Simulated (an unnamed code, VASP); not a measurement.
# NaNiO2: VASP beside the unnamed code

Aim: how closely do two programs agree when they are given the same cell, functional and k mesh? The cell is a member of a volume series, scaled by 0.98 from a relaxed one, so a pressure remains.

Method: plane waves, with VASP 6.6.1 beside it; single point at r2SCAN, in the unnamed code.

**1. The starting structure**

It takes space group C2/m (No. 12, monoclinic). Conventional cell: a = 5.290 Å, b = 2.809 Å, c = 5.502 Å, α = 90.00°, β = 110.83°, γ = 90.00°. Na has 6 O at 2.29 to 2.33 Å nearest. Nearest to Ni lie 6 O at 1.89 to 2.15 Å. Nearest to O lie 3 Ni at 1.89 to 2.15 Å and 3 Na at 2.29 to 2.33 Å. Farther neighbours and most contacts between anions are not listed.

**2. VASP: single point, r2SCAN, volume scaled by 0.98**

A single point gives forces, pressure and levels at one fixed geometry, so differences don't come from the geometry; what else differs is listed under the comparison.

Lines of VASP's logs that name or quote its potential files are left out.

Input file INCAR:

```
SYSTEM = NaNiO2
PREC = Accurate
ENCUT = 520
EDIFF = 1E-06
NELM = 100
ISMEAR = 0
SIGMA = 0.05
LREAL = .FALSE.
ALGO = Normal
METAGGA = R2SCAN
LASPH = .TRUE.
NBANDS = 23
ISPIN = 2
MAGMOM = 0.003 0.847 0.063 0.063
LMAXMIX = 4
LORBIT = 11
LWAVE = .FALSE.
LCHARG = .FALSE.
KPAR = 8
ISIF = 2
```

Input file POSCAR:

```
NaNiO2
1.0
    2.6450921449     -1.4046901573     -0.0035928424
    2.6450921449      1.4046901573     -0.0035928424
   -1.9497713718      0.0000000000      5.1447515518
Na Ni O
1 1 2
Direct
    0.5000000000      0.5000000000      0.5000000000
    0.0000000000      0.0000000000      0.0000000000
    0.2854174386      0.2854174386      0.8028709964
    0.7145825614      0.7145825614      0.1971290036
```

Input file KPOINTS:

```
Automatic mesh
0
Gamma
11 11 5
0 0 0
```

Potentials, in the order of the species: Na_pv, Ni and O (PBE family, release 64).

Run with:

```sh
mpirun -np 8 vasp_std
```

Numbers of over 12 decimals in the logs are rounded to 6 here.

Log:

```text
[banner, memory and clock lines left out]
running    8 mpi-ranks, on    1 nodes
 distrk:  each k-point on    1 cores,    8 groups
 distr:  one band on    1 cores,    1 groups

 POSCAR found type information on POSCAR NaNiO
 POSCAR found :  3 types and       4 ions
|                                                                             |
|           W    W    AA    RRRRR   N    N  II  N    N   GGGG   !!!           |
|           W    W   A  A   R    R  NN   N  II  NN   N  G    G  !!!           |
|           W    W  A    A  R    R  N N  N  II  N N  N  G       !!!           |
|           W WW W  AAAAAA  RRRRR   N  N N  II  N  N N  G  GGG   !            |
|           WW  WW  A    A  R   R   N   NN  II  N   NN  G    G                |
|           W    W  A    A  R    R  N    N  II  N    N   GGGG   !!!           |
|                                                                             |
|     For optimal performance we recommend to set                             |
|       NCORE = 2 up to number-of-cores-per-socket                            |
|     NCORE specifies how many cores store one orbital (NPAR=cpu/NCORE).      |
|     This setting can greatly improve the performance of VASP for DFT.       |
|     The default, NCORE=1 might be grossly inefficient on modern             |
|     multi-core architectures or massively parallel machines. Do your        |
|     Unfortunately you need to use the default for GW and RPA                |
|     calculations (for HF NCORE is supported but not extensively tested      |
|     yet).                                                                   |
|                                                                             |

|                                                                             |
|               ----> ADVICE to this user running VASP <----                  |
|                                                                             |
|     You enforced a specific xc type in the INCAR file but a different       |
|     [... a line on the potential file left out ...]
|     I HOPE YOU KNOW WHAT YOU ARE DOING!                                     |
|                                                                             |

 LDA part: xc-table for (None), standard interpolation
 POSCAR, INCAR and KPOINTS ok, starting setup
 FFT: planning ... GRIDC
 FFT: planning ... GRID_SOFT
 FFT: planning ... GRID
 WAVECAR not read
 entering main loop
       N       E                     dE             d eps       ncg     rms          rms(c)
DAV:   1     0.260850310129E+03    0.26085E+03   -0.14575E+04 15837   0.168E+03
DAV:   2    -0.198798211157E+02   -0.28073E+03   -0.25807E+03 16361   0.420E+02
DAV:   3    -0.450309803763E+02   -0.25151E+02   -0.24681E+02 18578   0.129E+02
DAV:   4    -0.455279635164E+02   -0.49698E+00   -0.49655E+00 17615   0.193E+01
DAV:   5    -0.455408650966E+02   -0.12902E-01   -0.12901E-01 20383   0.295E+00    0.235E+01
DAV:   6    -0.382248537306E+02    0.73160E+01   -0.11746E+02 21449   0.117E+02    0.339E+01
DAV:   7    -0.329210503818E+02    0.53038E+01   -0.28125E+01 17605   0.823E+01    0.776E+00
DAV:   8    -0.330642143512E+02   -0.14316E+00   -0.16515E+00 18758   0.112E+01    0.440E+00
DAV:   9    -0.330996083999E+02   -0.35394E-01   -0.22058E-01 23359   0.646E+00    0.144E+00
DAV:  10    -0.331000774022E+02   -0.46900E-03   -0.44933E-02 17819   0.268E+00    0.486E-01
DAV:  11    -0.330994191032E+02    0.65830E-03   -0.79091E-03 21818   0.858E-01    0.203E-01
DAV:  12    -0.330995608187E+02   -0.14172E-03   -0.76318E-04 18151   0.328E-01    0.830E-02
DAV:  13    -0.330995649724E+02   -0.41537E-05   -0.74703E-05 20772   0.115E-01    0.485E-02
DAV:  14    -0.330995800614E+02   -0.15089E-04   -0.28427E-05 19974   0.938E-02    0.139E-02
DAV:  15    -0.330995843331E+02   -0.42716E-05   -0.59042E-06 17842   0.247E-02    0.446E-03
DAV:  16    -0.330995839345E+02    0.39856E-06   -0.66017E-07 10262   0.981E-03
   1 F= -.33099584E+02 E0= -.33099583E+02  d E =-.204697E-05  mag=     1.0000
```

Parts of OUTCAR (step 2):

```text
ion  position               nearest neighbor table
   1  0.500  0.500  0.500-   3 2.29   3 2.29   4 2.29   4 2.29   3 2.33   4 2.33
   2  0.000  0.000  0.000-   4 1.89   4 1.89   3 1.89   3 1.89   3 2.15   4 2.15
   3  0.285  0.285  0.803-   2 1.89   2 1.89   2 2.15   1 2.29   1 2.29   1 2.33
   4  0.715  0.715  0.197-   2 1.89   2 1.89   2 2.15   1 2.29   1 2.29   1 2.33

  LATTYP: Found a base centered monoclinic cell.
 ALAT       =     5.2901891700
 B/A-ratio  =     0.5310547930
 C/A-ratio  =     1.0400053185
 COS(beta)  =    -0.3556561240

 Subroutine GETGRP returns: Found  4 space group operations
 (whereof  4 operations were pure point group operations)

The static configuration has the point symmetry C_2h.

 Found    168 irreducible k-points:

   k-points           NKPTS =    168   k-points in BZ     NKDIM =    168   number of bands    NBANDS=     23

   dimension x,y,z NGX =    24 NGY =   24 NGZ =   42
   dimension x,y,z NGXF=    48 NGYF=   48 NGZF=   84

   ENCUT  =  520.0 eV  38.22 Ry    6.18 a.u.   5.57  5.57 10.23*2*pi/ulx,y,z

   NELECT =      29.0000    total number of electrons

 k-points in reciprocal lattice and weights: Automatic mesh
   0.00000000  0.00000000  0.00000000       0.002
   0.09090909 -0.00000000  0.00000000       0.007
   0.18181818  0.00000000  0.00000000       0.007
   0.27272727  0.00000000  0.00000000       0.007
   0.36363636  0.00000000 -0.00000000       0.007
   0.45454545  0.00000000 -0.00000000       0.007
   0.09090909  0.09090909  0.00000000       0.003
   0.18181818  0.09090909 -0.00000000       0.007
   0.27272727  0.09090909 -0.00000000       0.007
[...]
-0.09090909 -0.18181818  0.40000000       0.007
  -0.09090909 -0.09090909  0.40000000       0.003

 average (electrostatic) potential at core
       1 -47.9766       2 -92.6011       3 -73.7827       4 -73.7827

 E-fermi :   5.0101

 spin component 1
 k-point     1 :       0.0000    0.0000    0.0000
  band No.  band energies     occupation
    ...
     11       2.6737      1.00000
     12       2.8033      1.00000
     13       2.9080      1.00000
     14       3.0503      1.00000
     15       4.8487      1.00000
     16       6.1274      0.00000
     17       9.5792      0.00000
     18      13.3832      0.00000
     19      15.6686      0.00000
     20      21.3018      0.00000
    ...

 k-point     2 :       0.0909   -0.0000    0.0000
  band No.  band energies     occupation
    ...
     11       2.5879      1.00000
     12       2.7700      1.00000
     13       3.0083      1.00000
     14       3.2443      1.00000
     15       4.7232      1.00000
     16       5.9126      0.00000
     17      10.0014      0.00000
     18      13.7261      0.00000
     19      15.7861      0.00000
     20      21.2330      0.00000
    ...

 k-point     3 :       0.1818    0.0000    0.0000
  band No.  band energies     occupation
    ...
     11       2.4159      1.00000
     12       2.7837      1.00000
     13       3.0882      1.00000
     14       3.4752      1.00000
     15       4.4183      1.00000
     16       5.5146      0.00000
     17      11.0192      0.00000
     18      14.4463      0.00000
     19      16.1238      0.00000
     20      20.1590      0.00000
    ...

 k-point     4 :       0.2727    0.0000    0.0000
  band No.  band energies     occupation
    ...
     11       2.2035      1.00000
     12       2.5520      1.00000
     13       2.9708      1.00000
     14       3.3858      1.00000
     15       4.3105      1.00000
     16       5.3524      0.00000
     17      12.2497      0.00000
     18      14.8904      0.00000
     19      16.6037      0.00000
     20      18.6560      0.00000
    ...

 k-point     5 :       0.3636    0.0000   -0.0000
  band No.  band energies     occupation
    ...
     11       1.6100      1.00000
     12       2.3483      1.00000
     13       2.6710      1.00000
     14       3.0817      1.00000
     15       4.4659      1.00000
     16       5.4455      0.00000
     17      13.4796      0.00000
     18      14.8062      0.00000
     19      16.9247      0.00000
     20      17.3509      0.00000
    ...

 k-point     6 :       0.4545    0.0000   -0.0000
  band No.  band energies     occupation
    ...
     11       1.5691      1.00000
     12       2.0431      1.00000
     13       2.3655      1.00000
     14       2.8709      1.00000
     15       4.5919      1.00000
     16       5.5739      0.00000
     17      14.5540      0.00000
     18      14.6061      0.00000
     19      16.2661      0.00000
     20      17.0041      0.00000
    ...

  Total        0.7521980      0.9924539      0.7941705      0.0000000      0.0000000      0.1506216
  in kB       31.5391986     41.6129795     33.2990776      0.0000000      0.0000000      6.3154696
  external PRESSURE =      35.4837519 kB  Pullay stress =       0.0000000 kB

  energy-cutoff  :      520.00
  volume of cell :       38.21
      direct lattice vectors                 reciprocal lattice vectors
     2.645092145 -1.404690157 -0.003592842     0.189126689 -0.355950383  0.071675726
     2.645092145  1.404690157 -0.003592842     0.189126689  0.355950383  0.071675726
    -1.949771372  0.000000000  5.144751552     0.000264154  0.000000000  0.194472955

 POSITION                                       TOTAL-FORCE (eV/Angst)
 -----------------------------------------------------------------------------------
      1.67021      0.00000      2.56878        -0.000000     -0.000000     -0.000000
      0.00000      0.00000      0.00000        -0.000000      0.000000     -0.000000
     -0.05550      0.00000      4.12852        -0.065142      0.000000     -0.163668
      3.39592      0.00000      1.00904         0.065142      0.000000      0.163668
 -----------------------------------------------------------------------------------
    total drift:                                0.000000      0.000000      0.000000

  FREE ENERGIE OF THE ION-ELECTRON SYSTEM (eV)
  ---------------------------------------------------
  free  energy   TOTEN  =       -33.0995839345 eV

  energy  without entropy=      -33.0995818875  energy(sigma->0) =      -33.09958291

 total charge
# of ion       s       p       d       tot
------------------------------------------
    1        0.067   6.012   0.000   6.079
    2        0.448   0.653   8.169   9.270
    3        1.567   3.466   0.000   5.033
    4        1.567   3.466   0.000   5.033
--------------------------------------------------
tot          3.648  13.597   8.169  25.415

 magnetization (x)
# of ion       s       p       d       tot
------------------------------------------
    1        0.002   0.001   0.000   0.003
    2        0.009   0.001   0.826   0.836
    3        0.008   0.060   0.000   0.068
    4        0.008   0.060   0.000   0.068
--------------------------------------------------
tot          0.027   0.122   0.826   0.975

[... 6 further parts left out ...]
```

The cell holds one magnetic atom, so no antiferromagnetic order fits into it. Experiment finds antiferromagnetic order in this phase (below 23 K, arxiv:cond-mat/0409727), so this ferromagnetic run describes another state. The scan keeps the cell's shape and the fractional positions fixed.

(Part 1 of 3 ends here.)

[Lines on the potential files, build, host, timing and source positions are cut from VASP's logs without a mark.]

[Logs are printed without paths, hosts, clocks, repeated set-up lines and the standing remarks that a program may print on its own settings, such as how far it seeks lower states.]

[Hosts, paths, dates, database ids (printed as entryN), source tags and the programs' standing remarks are cut or masked in the printed files.]
